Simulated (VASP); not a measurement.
# LiNbO3 (P1) in VASP: single point with LDA

Aim: the single point of LiNbO3 with LDA.

Program: VASP 6.6.1. These are calculated values, not measurements. Logs are shortened: lines on timing, memory, paths and dates and some standing lists are left out, and cuts for length are marked.

**1. The cell of the first run**

The typed cell holds 10 atoms: a = 5.493 Å, b = 5.493 Å, c = 5.493 Å, α = 55.86°, β = 55.86°, γ = 55.86°.

**2. Single point, LDA**

Input file INCAR:

```
ALGO     = Normal         # electronic algorithm
EDIFF    = 1E-6           # SCF threshold, eV
ENCUT    = 520            # plane-wave cutoff, eV
GGA      = CA             # functional
ISIF     = 2              # what is computed and relaxed
ISMEAR   = 0              # smearing method
LASPH    = True           # aspherical terms in the spheres
LCHARG   = True           # write CHGCAR
LELF     = True           # ELF
LREAL    = False          # projectors in reciprocal space
LVHAR    = True         
LWAVE    = False          # write WAVECAR
NBANDS   = 45             # bands
NELM     = 60             # most SCF steps
PREC     = Accurate       # precision mode
SIGMA    = 0.05           # smearing width, eV
```

Input file KPOINTS:

```
k-points
0
Gamma
  6 6 6
```

Input file POSCAR:

```
LiNbO3
1.0
    2.5728411514      1.4854305313      4.6197926500
   -2.5728411514      1.4854305313      4.6197926500
    0.0000000000     -2.9708610626      4.6197926500
Li Nb O
2 2 6
Direct
    0.3567148649      0.3567148649      0.3567148649
    0.6432851351      0.6432851351      0.6432851351
    0.1664268085      0.1340518860      0.1481860303
    0.8781936269      0.8458187044      0.8599528487
    0.5602157378      0.9564037177      0.2200141155
    0.2200141155      0.5602157378      0.9564037177
    0.9564037177      0.2200141155      0.5602157378
    0.4397842622      0.0435962823      0.7799858845
    0.7799858845      0.4397842622      0.0435962823
    0.0435962823      0.7799858845      0.4397842622
```

Potentials or basis: VASP PAW LDA potentials, release 64 (Li_sv, Nb_sv, O).

On the command line:

```
cat potpaw_LDA.64/Li_sv/POTCAR potpaw_LDA.64/Nb_sv/POTCAR potpaw_LDA.64/O/POTCAR > POTCAR
mpirun -np 1 vasp_std > vasp.out
```

OUTCAR:

```text
EDIFF = 1E-6
   ENCUT = 520
   GGA = CA
   ISIF = 2
   ISMEAR = 0
   LASPH = True
   LREAL = False
   NELM = 60
   PREC = Accurate

 ion  position               nearest neighbor table
   1  0.357  0.357  0.357-   9 2.10   8 2.10  10 2.10   7 2.19   6 2.19   5 2.19
   2  0.643  0.643  0.643-   6 2.10   5 2.10   7 2.10  10 2.19   9 2.19   8 2.19
   3  0.166  0.134  0.148-   8 1.86  10 1.89   9 1.99   5 1.99   7 2.08   6 2.08   4 3.04   4 3.04
                             4 3.04
   4  0.878  0.846  0.860-   6 1.77   7 1.88   5 1.90   9 2.12  10 2.12   8 2.21   3 3.04   3 3.04
                             3 3.04
   5  0.560  0.956  0.220-   4 1.90   3 1.99   2 2.10   1 2.19
   6  0.220  0.560  0.956-   4 1.77   3 2.08   2 2.10   1 2.19
   7  0.956  0.220  0.560-   4 1.88   3 2.08   2 2.10   1 2.19
   8  0.440  0.044  0.780-   3 1.86   1 2.10   2 2.19   4 2.21
   9  0.780  0.440  0.044-   3 1.99   1 2.10   4 2.12   2 2.19
  10  0.044  0.780  0.440-   3 1.89   1 2.10   4 2.12   2 2.19

  LATTYP: Found a trigonal (rhomboedric) cell.
 ALAT       =     5.4925858739
 COS(alpha) =     0.5611640167

  Lattice vectors:

 A1 = (   2.5728411514,   1.4854305313,   4.6197926500)
 A2 = (  -2.5728411514,   1.4854305313,   4.6197926500)
 A3 = (   0.0000000000,  -2.9708610626,   4.6197926500)

Analysis of symmetry for initial positions (statically):
=====================================================================
 Subroutine PRICEL returns:
 Original cell was already a primitive cell.

 Routine SETGRP: Setting up the symmetry group for a
 trigonal (rhombohedral) supercell.

 Subroutine GETGRP returns: Found  1 space group operations
 (whereof  1 operations were pure point group operations)
 out of a pool of 12 trial point group operations.

The static configuration has the point symmetry C_1 .

Analysis of symmetry for dynamics (positions and initial velocities):
=====================================================================
 Subroutine PRICEL returns:
 Original cell was already a primitive cell.

 Routine SETGRP: Setting up the symmetry group for a
 trigonal (rhombohedral) supercell.

 Subroutine GETGRP returns: Found  1 space group operations
 (whereof  1 operations were pure point group operations)
 out of a pool of 12 trial point group operations.

The dynamic configuration has the point symmetry C_1 .

 Subroutine INISYM returns: Found  1 space group operations
 (whereof  1 operations are pure point group operations),
[... 121 lines left out ...]
   TEBEG  =    0.0;   TEEND  =   0.0 temperature during run
   PSTRESS=    0.0 pullay stress
   NELECT =      68.0000    total number of electrons
   NUPDOWN=      -1.0000    fix difference up-down
   EMIN   =  10.00;   EMAX   =-10.00  energy-range for DOS
   EFERMI =   0.00;   METHOD = LEGACY
   ISMEAR =     0;   SIGMA  =   0.05  broadening in eV -4-tet -1-fermi 0-gaus
   EFERMI_NEDOS =   21; number of points for ismear=-14 and -15
   IALGO  =     38    algorithm
   IMIX   =      4    mixing-type and parameters
     AMIX     =   0.40;   BMIX     =  1.00
     AMIX_MAG =   1.60;   BMIX_MAG =  1.00
  volume/ion in A,a.u.               =      10.59        71.49
  Fermi-wavevector in a.u.,A,eV,Ry     =   1.412206  2.668683 27.134458  1.994326
  Thomas-Fermi vector in A             =   2.533979
   LORBIT       =      0    0 simple, 1 ext, 2 COOP (PROOUT), +10 PAW based schemes
   GGA     = CA    functional components
   LHFCALC =     F    Hartree Fock is set to
   AEXX    =    0.0000 exact exchange contribution
   IVDW    =     0    specifies the selected vdW correction
   LEPSILON=     F    determine dielectric tensor
   LRPA    =     F    only Hartree local field effects (RPA)
 non-spin polarized calculation
 Gauss-broadening in eV      SIGMA  =   0.05
  energy-cutoff  :      520.00
  volume of cell :      105.93
 maximum number of plane-waves:      2892
 NGX is ok and might be reduce to    42
   NGX = 21   NGY = 21   NGZ = 21

 number of electron      67.9999994 magnetization

 Free energy of the ion-electron system (eV)
  ---------------------------------------------------
  ext. energy  EPLUGINS =         0.00000000
  ---------------------------------------------------
  free energy    TOTEN  =       -86.83173012 eV

  energy without entropy =      -86.83173012  energy(sigma->0) =      -86.83173012

 E-fermi :   3.5468     XC(G=0): -11.3009

 val. band max:        3.3369430771   @ k =   0.1667  -0.3333  -0.3333
 cond. band min:       6.9809494553   @ k =   0.0000   0.0000   0.5000
 fundamental gap:      3.6440063782
 Fermi energy:         3.5467970665

 k-point     1 :       0.0000    0.0000    0.0000
  band No.  band energies     occupation
      1     -50.4615      2.00000
      2     -50.3091      2.00000
      3     -38.0330      2.00000
      4     -37.9845      2.00000
      5     -27.3372      2.00000
      6     -27.1761      2.00000
[... 1141 lines left out ...]
     44      12.2365      0.00000
     45      12.8773      0.00000

 [... further k-points ...]

------------------------ aborting loop because EDIFF is reached ----------------------------------------

  FORCE on cell =-STRESS in cart. coord.  units (eV):
  Direction    XX          YY          ZZ          XY          YZ          ZX
  --------------------------------------------------------------------------------------
  -------------------------------------------------------------------------------------
  Total        2.6519629      0.1196343      0.2662059     -0.1900664     -0.2567637      1.1600471
  in kB       40.1087357      1.8093690      4.0261438     -2.8745971     -3.8833378     17.5447487
  external PRESSURE =      15.3147495 kB  Pullay stress =       0.0000000 kB

 VOLUME and BASIS-vectors are now :
 -----------------------------------------------------------------------------
  energy-cutoff  :      520.00
  volume of cell :      105.93
      direct lattice vectors                 reciprocal lattice vectors
     2.572841151  1.485430531  4.619792650     0.194337688  0.112200916  0.072153310
    -2.572841151  1.485430531  4.619792650    -0.194337688  0.112200916  0.072153310
     0.000000000 -2.970861063  4.619792650     0.000000000 -0.224401833  0.072153310

 POSITION                                       TOTAL-FORCE (eV/Angst)
 -----------------------------------------------------------------------------------
      0.00000      0.00000      4.94385         0.105155     -0.016763      0.343232
      0.00000      0.00000      8.91553         0.136649      0.008153      0.343018
      0.08330      0.00610      2.07274        -1.348223     -0.247217     -2.369195
      0.08330      0.00610     11.93738        -2.528902      0.009726     -2.767233
     -1.01933      1.59920      8.02289         0.417240     -0.109465      0.695608
     -0.87528     -1.68237      8.02289         2.188324      0.109322      1.588869
      1.89461      0.08316      8.02289         0.029871      0.011230      0.423821
      1.01933     -1.59920      5.83649         0.064650     -0.022309      0.253734
      0.87528      1.68237      5.83649         0.824993      0.262728      1.073799
     -1.89461     -0.08316      5.83649         0.110243     -0.005405      0.414346
 -----------------------------------------------------------------------------------
    total drift:                               -0.000100      0.000008     -0.000125

  FREE ENERGIE OF THE ION-ELECTRON SYSTEM (eV)
  ---------------------------------------------------
  free  energy   TOTEN  =       -86.8317301229 eV

  energy  without entropy=      -86.8317301229  energy(sigma->0) =      -86.83173012
```

OSZICAR:

```text
N       E                     dE             d eps       ncg     rms          rms(c)
DAV:   1     0.778363623755E+03    0.77836E+03   -0.36370E+04 10088   0.160E+03
DAV:   2    -0.266047463499E+02   -0.80497E+03   -0.77475E+03 13085   0.587E+02
DAV:   3    -0.987690497694E+02   -0.72164E+02   -0.71666E+02 16680   0.160E+02
DAV:   4    -0.103853600595E+03   -0.50846E+01   -0.50698E+01 18568   0.331E+01
DAV:   5    -0.104214578348E+03   -0.36098E+00   -0.36086E+00 15120   0.741E+00    0.276E+01
DAV:   6    -0.872895949694E+02    0.16925E+02   -0.75559E+01 14752   0.552E+01    0.101E+01
DAV:   7    -0.869399420430E+02    0.34965E+00   -0.92170E+00 17000   0.191E+01    0.606E+00
DAV:   8    -0.868397922536E+02    0.10015E+00   -0.79938E-01 16408   0.619E+00    0.187E+00
DAV:   9    -0.868316023509E+02    0.81899E-02   -0.13574E-01 15608   0.263E+00    0.729E-01
DAV:  10    -0.868313844233E+02    0.21793E-03   -0.18808E-02 14656   0.101E+00    0.340E-01
DAV:  11    -0.868317500696E+02   -0.36565E-03   -0.32982E-03 17072   0.419E-01    0.662E-02
DAV:  12    -0.868317271889E+02    0.22881E-04   -0.34424E-04 14120   0.119E-01    0.323E-02
DAV:  13    -0.868317278550E+02   -0.66616E-06   -0.74081E-05 15672   0.702E-02    0.153E-02
DAV:  14    -0.868317298061E+02   -0.19510E-05   -0.18744E-05 16968   0.234E-02    0.775E-03
DAV:  15    -0.868317301229E+02   -0.31679E-06   -0.99773E-07  6752   0.811E-03
   1 F= -.86831730E+02 E0= -.86831730E+02  d E =-.623609E-11
```

Wall time 11 min (1 thread of Intel Xeon Platinum 8259CL at 2.50GHz (Skylake/Cascade Lake), shared host); peak memory 0.51 GiB.

What came out:

- Free energy: -86.8317 eV
- Largest force: 3.749 eV/Å
- Band gap on the k mesh: 3.64 eV (least direct gap 3.70 eV)

Forces in eV/Å, atoms in the order of the input:
```
Li   0.105 -0.017  0.343
Li   0.137  0.008  0.343
Nb  -1.348 -0.247 -2.369
Nb  -2.529  0.010 -2.767
O    0.417 -0.109  0.696
O    2.188  0.109  1.589
O    0.030  0.011  0.424
O    0.065 -0.022  0.254
O    0.825  0.263  1.074
O    0.110 -0.005  0.414
```

Levels at points of the mesh, in eV from the valence-band top:
| k point | band 31 | band 32 | band 33 | band 34 | band 35 | band 36 | band 37 | band 38 |
| --- | --- | --- | --- | --- | --- | --- | --- | --- |
| (0.00, 0.00, 0.00) | -0.55 | -0.43 | -0.28 | -0.08 | 4.24 | 4.45 | 4.67 | 4.78 |
| (0.50, 0.00, 0.00) | -0.50 | -0.37 | -0.28 | -0.11 | 3.75 | 3.91 | 4.66 | 4.86 |
| (0.00, 0.50, 0.00) | -0.61 | -0.37 | -0.28 | -0.06 | 3.70 | 4.06 | 4.55 | 4.78 |
| (0.00, 0.00, 0.50) | -0.59 | -0.36 | -0.20 | -0.08 | 3.64 | 4.02 | 4.54 | 4.87 |
| (0.50, 0.50, 0.00) | -0.55 | -0.44 | -0.28 | -0.07 | 3.68 | 4.37 | 4.49 | 4.96 |
| (0.50, 0.00, 0.50) | -0.54 | -0.43 | -0.22 | -0.14 | 3.82 | 4.24 | 4.56 | 4.85 |
| (0.00, 0.50, 0.50) | -0.51 | -0.47 | -0.39 | -0.03 | 3.87 | 4.16 | 4.65 | 4.81 |
| (0.50, 0.50, 0.50) | -0.61 | -0.50 | -0.32 | -0.21 | 4.15 | 4.72 | 4.75 | 4.92 |

Caveat: the cell differs from its parent crystal (all Nb atoms moved +0.113 Å, as atom 3 towards its neighbour atom 5 (O) at 2.098 Å); the cutoff is under 1.25 times the usual one of these potentials, so pressure, stress and relaxed cells hold a basis-set (Pulay) error; forces of over 1 eV/Å act on the atoms, so gaps and moduli don't describe the material at rest.
